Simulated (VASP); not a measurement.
# Cu2Sn2Pd (P-3m1) in VASP: a series of runs

The runs below take Cu2Sn2Pd through single point, with r2SCAN+D3(BJ).

Everything below comes from runs of VASP 6.6.1. Logs are shortened: lines on timing, memory, paths and dates and some standing lists are left out, and cuts for length are marked.

**1. The cell of the first run**

It takes space group P-3m1 (No. 164, trigonal). Conventional cell: a = 4.416 Å, b = 4.416 Å, c = 5.522 Å, α = 90.00°, β = 90.00°, γ = 120.00°. Cu (site symmetry 3m) has 5 Sn at 2.60 to 2.77 Å and 3 Pd at 2.78 Å and 3 Cu at 3.39 Å within 3.4 Å. Within 3.5 Å of Sn (site symmetry 3m) lie 5 Cu at 2.60 to 2.77 Å and 3 Pd at 3.03 Å and 3 Sn at 3.40 Å. Within 3.7 Å of Pd (site symmetry -3m) lie 6 Cu at 2.78 Å and 6 Sn at 3.03 Å.

**2. Single point, r2SCAN+D3(BJ)**

POSCAR

```
Cu2Sn2Pd
1.0
    4.4158690000      0.0000000000      0.0000000000
   -2.2079345000      3.8242547338      0.0000000000
    0.0000000000      0.0000000000      5.5218450000
Cu Sn Pd
2 2 1
Direct
    0.3333333333      0.6666666667      0.7023370000
    0.6666666667      0.3333333333      0.2976630000
    0.3333333333      0.6666666667      0.2042310000
    0.6666666667      0.3333333333      0.7957690000
    0.0000000000      0.0000000000      0.5000000000
```

INCAR.step1

```
PREC = Accurate
ENCUT = 520
ISMEAR = 1
SIGMA = 0.05
LREAL = False
LASPH = True
NELM = 60
NBANDS = 38
GGA = PE
ALGO = Normal
EDIFF = 1E-4
LWAVE = True
LCHARG = False
```

INCAR.step2

```
PREC = Accurate
ENCUT = 520
EDIFF = 1E-6
ISMEAR = 1
SIGMA = 0.05
LREAL = False
LASPH = True
NELM = 60
ALGO = Normal
ISIF = 2
LWAVE = False
LCHARG = False
METAGGA = R2SCAN
LMIXTAU = True
IVDW = 12
VDW_S6 = 1.0
VDW_S8 = 0.78981345
VDW_A1 = 0.49484001
VDW_A2 = 5.73083694
NBANDS = 38
ISTART = 1
```

KPOINTS

```
Automatic mesh
0
Gamma
  5 5 4
```

Potentials or basis: VASP PAW PBE potentials, release 64 (Cu, Sn_d, Pd).

Launch:

```bash
> cat potpaw_PBE.64/Cu/POTCAR potpaw_PBE.64/Sn_d/POTCAR potpaw_PBE.64/Pd/POTCAR > POTCAR
> cp INCAR.step1 INCAR
> mpirun -np 1 vasp_std > vasp.out
> cp INCAR.step2 INCAR
> mpirun -np 1 vasp_std > vasp.out
```

OUTCAR:

```text
PREC = Accurate
   ENCUT = 520
   EDIFF = 1E-6
   ISMEAR = 1
   LREAL = False
   LASPH = True
   NELM = 60
   ISIF = 2
   METAGGA = R2SCAN
   IVDW = 12
   ISTART = 1
 IVDW          = 12

 ion  position               nearest neighbor table
   1  0.333  0.667  0.702-   4 2.60   4 2.60   4 2.60   3 2.75   3 2.77   5 2.78   5 2.78   5 2.78

   2  0.667  0.333  0.298-   3 2.60   3 2.60   3 2.60   4 2.75   4 2.77   5 2.78   5 2.78   5 2.78

   3  0.333  0.667  0.204-   2 2.60   2 2.60   2 2.60   1 2.75   1 2.77   5 3.03   5 3.03   5 3.03
                             4 3.40   4 3.40   4 3.40
   4  0.667  0.333  0.796-   1 2.60   1 2.60   1 2.60   2 2.75   2 2.77   5 3.03   5 3.03   5 3.03
                             3 3.40   3 3.40   3 3.40
   5  0.000  0.000  0.500-   1 2.78   2 2.78   2 2.78   1 2.78   2 2.78   1 2.78   3 3.03   4 3.03
                             4 3.03   3 3.03   3 3.03   4 3.03

  LATTYP: Found a hexagonal cell.
 ALAT       =     4.4158690000
 C/A-ratio  =     1.2504548935

  Lattice vectors:

 A1 = (   4.4158690000,   0.0000000000,   0.0000000000)
 A2 = (  -2.2079345000,   3.8242547338,   0.0000000000)
 A3 = (   0.0000000000,   0.0000000000,   5.5218450000)

Analysis of symmetry for initial positions (statically):
=====================================================================
 Subroutine PRICEL returns:
 Original cell was already a primitive cell.

 Routine SETGRP: Setting up the symmetry group for a
 hexagonal supercell.

 Subroutine GETGRP returns: Found 12 space group operations
 (whereof 12 operations were pure point group operations)
 out of a pool of 24 trial point group operations.

The static configuration has the point symmetry D_3d.

Analysis of symmetry for dynamics (positions and initial velocities):
=====================================================================
 Subroutine PRICEL returns:
 Original cell was already a primitive cell.

 Routine SETGRP: Setting up the symmetry group for a
 hexagonal supercell.

 Subroutine GETGRP returns: Found 12 space group operations
 (whereof 12 operations were pure point group operations)
 out of a pool of 24 trial point group operations.

The dynamic configuration has the point symmetry D_3d.

 Subroutine INISYM returns: Found 12 space group operations
 (whereof 12 operations are pure point group operations),
 and found     1 'primitive' translations

----------------------------------------------------------------------------------------

                                     Primitive cell

  volume of cell :      93.2496

  direct lattice vectors                    reciprocal lattice vectors
     4.415869000  0.000000000  0.000000000     0.226455993  0.130744429  0.000000000
    -2.207934500  3.824254734  0.000000000     0.000000000  0.261488857  0.000000000
     0.000000000  0.000000000  5.521845000     0.000000000  0.000000000  0.181098890

  length of vectors
     4.415869000  4.415869000  5.521845000     0.261488857  0.261488857  0.181098890

  position of ions in fractional coordinates (direct lattice)
     0.333333333  0.666666667  0.702337000
     0.666666667  0.333333333  0.297663000
     0.333333333  0.666666667  0.204231000
     0.666666667  0.333333333  0.795769000
     0.000000000  0.000000000  0.500000000

  ion indices of the primitive-cell ions
   primitive index   ion index
                 1           1
                 2           2
                 3           3
                 4           4
                 5           5

----------------------------------------------------------------------------------------

 KPOINTS: Automatic mesh

Automatic generation of k-mesh.
 Grid dimensions read from file:
 generate k-points for:    5    5    4

 Generating k-lattice:

  Cartesian coordinates                     Fractional coordinates (reciprocal lattice)
     0.045291199  0.026148886  0.000000000     0.200000000  0.000000000  0.000000000
     0.000000000  0.052297771  0.000000000     0.000000000  0.200000000  0.000000000
     0.000000000  0.000000000  0.045274722     0.000000000  0.000000000  0.250000000

  Length of vectors
     0.052297771  0.052297771  0.045274722

  Shift w.r.t. Gamma in fractional coordinates (k-lattice)
     0.000000000  0.000000000  0.000000000

 Subroutine IBZKPT returns following result:
 ===========================================

 Found     17 irreducible k-points:

 Following reciprocal coordinates:
            Coordinates               Weight
  0.000000  0.000000  0.000000      1.000000
  0.200000  0.000000  0.000000      6.000000
  0.400000  0.000000  0.000000      6.000000
  0.200000  0.200000  0.000000      6.000000
  0.400000  0.200000  0.000000      6.000000
  0.000000  0.000000  0.250000      2.000000
[... 9 lines left out ...]
  0.200000  0.200000  0.500000      6.000000
  0.400000  0.200000  0.500000      6.000000
   k-points           NKPTS =     17   k-points in BZ     NKDIM =     17   number of bands    NBANDS=     38
   number of dos      NEDOS =    301   number of ions     NIONS =      5
   total plane-waves  NPLWV =  54432
   dimension x,y,z NGX =    36 NGY =   36 NGZ =   42
   dimension x,y,z NGXF=    72 NGYF=   72 NGZF=   84
   ions per type =               2   2   1
   NGX,Y,Z   is equivalent  to a cutoff of  13.55, 13.55, 12.64 a.u.
   NGXF,Y,Z  is equivalent  to a cutoff of  27.11, 27.11, 25.29 a.u.
 SYSTEM =  unknown system
   PREC   = accura    normal or accurate (medium, high low for compatibility)
   ISTART =      1    job   : 0-new  1-cont  2-samecut
   ICHARG =      0    charge: 1-file 2-atom 10-const
   ISPIN  =      1    spin polarized calculation?
   LNONCOLLINEAR =      F non collinear calculations
   LSORBIT =      F    spin-orbit coupling
   LASPH  =      T    aspherical Exc in radial PAW
   ENCUT  =  520.0 eV  38.22 Ry    6.18 a.u.   8.21  8.21 10.27*2*pi/ulx,y,z
   NELM   =     60;   NELMIN=  2; NELMDL=  0     # of ELM steps
   EDIFF  = 0.1E-05   stopping-criterion for ELM
   LREAL  =      F    real-space projection
   EDIFFG = 0.1E-04   stopping-criterion for IOM
   NSW    =      0    number of steps for IOM
   IBRION =     -1    ionic relax: 0-MD 1-quasi-New 2-CG
   NFREE  =      0    steps in history (QN), initial steepest desc. (CG)
   ISIF   =      2    stress and relaxation
   ISYM   =      2    0-nonsym 1-usesym 2-fastsym
   POTIM  = 0.5000    time-step for ionic-motion
   TEBEG  =    0.0;   TEEND  =   0.0 temperature during run
   PSTRESS=    0.0 pullay stress
   NELECT =      60.0000    total number of electrons
   NUPDOWN=      -1.0000    fix difference up-down
   EMIN   =  10.00;   EMAX   =-10.00  energy-range for DOS
   EFERMI =   0.00;   METHOD = LEGACY
   ISMEAR =     1;   SIGMA  =   0.05  broadening in eV -4-tet -1-fermi 0-gaus
   EFERMI_NEDOS =   21; number of points for ismear=-14 and -15
   IALGO  =     38    algorithm
   IMIX   =      4    mixing-type and parameters
     AMIX     =   0.40;   BMIX     =  1.00
     AMIX_MAG =   1.60;   BMIX_MAG =  1.00
  volume/ion in A,a.u.               =      18.65       125.86
  Fermi-wavevector in a.u.,A,eV,Ry     =   1.413328  2.670802 27.177569  1.997495
  Thomas-Fermi vector in A             =   2.534985
   LORBIT       =      0    0 simple, 1 ext, 2 COOP (PROOUT), +10 PAW based schemes
   METAGGA = R2SCAN    functional components
   LHFCALC =     F    Hartree Fock is set to
   AEXX    =    0.0000 exact exchange contribution
   IVDW    =    12    specifies the selected vdW correction
   LEPSILON=     F    determine dielectric tensor
   LRPA    =     F    only Hartree local field effects (RPA)
 non-spin polarized calculation
 Methfessel and Paxton  Order N= 1 SIGMA  =   0.05
  energy-cutoff  :      520.00
  volume of cell :       93.25
 maximum number of plane-waves:      2547
 NGX is ok and might be reduce to    36
   NGX = 17   NGY = 17   NGZ = 21

 number of electron      59.9999988 magnetization

 Free energy of the ion-electron system (eV)
  ---------------------------------------------------
  ext. energy  EPLUGINS =         0.00000000
  ---------------------------------------------------
  free energy    TOTEN  =       -94.31644492 eV

  energy without entropy =      -94.31459107  energy(sigma->0) =      -94.31582697

 E-fermi :   8.0357     XC(G=0): -12.2346

 val. band max:        8.0266851912   @ k =   0.2000   0.0000   0.0000
 cond. band min:       8.0397067201   @ k =   0.2000   0.0000   0.2500
 fundamental gap:      0.0130215288
 Fermi energy:         8.0356961796

 k-point     1 :       0.0000    0.0000    0.0000
  band No.  band energies     occupation
      1     -14.1323      2.00000
      2     -14.1084      2.00000
      3     -14.1084      2.00000
      4     -14.0771      2.00000
      5     -14.0744      2.00000
      6     -14.0744      2.00000
[... 30 lines left out ...]
     37      13.4181      0.00000
     38      15.7594      0.00000

 k-point     2 :       0.2000    0.0000    0.0000
  band No.  band energies     occupation
      1     -14.1293      2.00000
      2     -14.1081      2.00000
      3     -14.0990      2.00000
      4     -14.0872      2.00000
      5     -14.0687      2.00000
      6     -14.0673      2.00000
[... 30 lines left out ...]
     37      14.7954      0.00000
     38      15.0232      0.00000

 k-point     3 :       0.4000    0.0000    0.0000
  band No.  band energies     occupation
      1     -14.1238      2.00000
      2     -14.1078      2.00000
      3     -14.0956      2.00000
      4     -14.0849      2.00000
      5     -14.0592      2.00000
      6     -14.0570      2.00000
[... 30 lines left out ...]
     37      14.5065      0.00000
[... 494 lines left out ...]
 k-point    16 :       0.2000    0.2000    0.5000
  band No.  band energies     occupation
      1     -14.1179      2.00000
      2     -14.0992      2.00000
      3     -14.0850      2.00000
      4     -14.0772      2.00000
      5     -14.0761      2.00000
      6     -14.0636      2.00000
[... 30 lines left out ...]
     37      14.0578      0.00000
     38      15.7232      0.00000

 k-point    17 :       0.4000    0.2000    0.5000
  band No.  band energies     occupation
      1     -14.1080      2.00000
      2     -14.0976      2.00000
      3     -14.0939      2.00000
      4     -14.0729      2.00000
      5     -14.0579      2.00000
      6     -14.0557      2.00000
[... 30 lines left out ...]
     37      14.5799      0.00000
     38      16.7563      0.00000

------------------------ aborting loop because EDIFF is reached ----------------------------------------

 Edisp (eV)   -1.11443

 E8    (eV) :    -0.4022

  FORCE on cell =-STRESS in cart. coord.  units (eV):
  Direction    XX          YY          ZZ          XY          YZ          ZX
  --------------------------------------------------------------------------------------
  -------------------------------------------------------------------------------------
  Total      -3.59789    -3.59789    -2.40087     0.00000     0.00000     0.00000
  in kB     -61.81754   -61.81754   -41.25070     0.00000     0.00000     0.00000
  external pressure =      -54.96 kB  Pullay stress =        0.00 kB

 VOLUME and BASIS-vectors are now :
 -----------------------------------------------------------------------------
  energy-cutoff  :      520.00
  volume of cell :       93.25
      direct lattice vectors                 reciprocal lattice vectors
     4.415869000  0.000000000  0.000000000     0.226455993  0.130744429  0.000000000
    -2.207934500  3.824254734  0.000000000     0.000000000  0.261488857  0.000000000
     0.000000000  0.000000000  5.521845000     0.000000000  0.000000000  0.181098890

 POSITION                                       TOTAL-FORCE (eV/Angst)
 -----------------------------------------------------------------------------------
     -0.00000      2.54950      3.87820         0.000000      0.000000     -0.089397
      2.20793      1.27475      1.64365        -0.000000      0.000000      0.089397
     -0.00000      2.54950      1.12773        -0.000000      0.000000      0.008898
      2.20793      1.27475      4.39411        -0.000000     -0.000000     -0.008898
      0.00000      0.00000      2.76092        -0.000000      0.000000      0.000000
 -----------------------------------------------------------------------------------
    total drift:                                0.000000     -0.000000      0.000000

  FREE ENERGIE OF THE ION-ELECTRON SYSTEM (eV)
  ---------------------------------------------------
  free  energy   TOTEN  =       -95.4308719043 eV

  energy  without entropy=      -95.4290180569  energy(sigma->0) =      -95.43025396
```

It took 4.4 min on 1 thread of Intel Xeon 8259CL, shared host; peak memory 0.28 GiB.

What came out:

```yaml
Free_energy: -95.4309 eV
Pressure: -5.5 GPa
Largest_force: 0.089 eV/Å
Band_gap_on_the_k_mesh: zero (bands 30 and 31 overlap by 2.37 eV)
Dispersion_energy_per_atom: -0.223 eV
```

Forces on the atoms (eV/Å):
```
Cu   0.000  0.000 -0.089
Cu   0.000  0.000  0.089
Sn   0.000  0.000  0.009
Sn   0.000  0.000 -0.009
Pd   0.000  0.000  0.000
```

Caveat: three body term missing; the cell stands under tension; the PAW data sets were made with another functional, which shifts forces and pressure a little; spin-orbit coupling is left out, which moves the levels of the heavy elements.

[end of part 1 of 2]
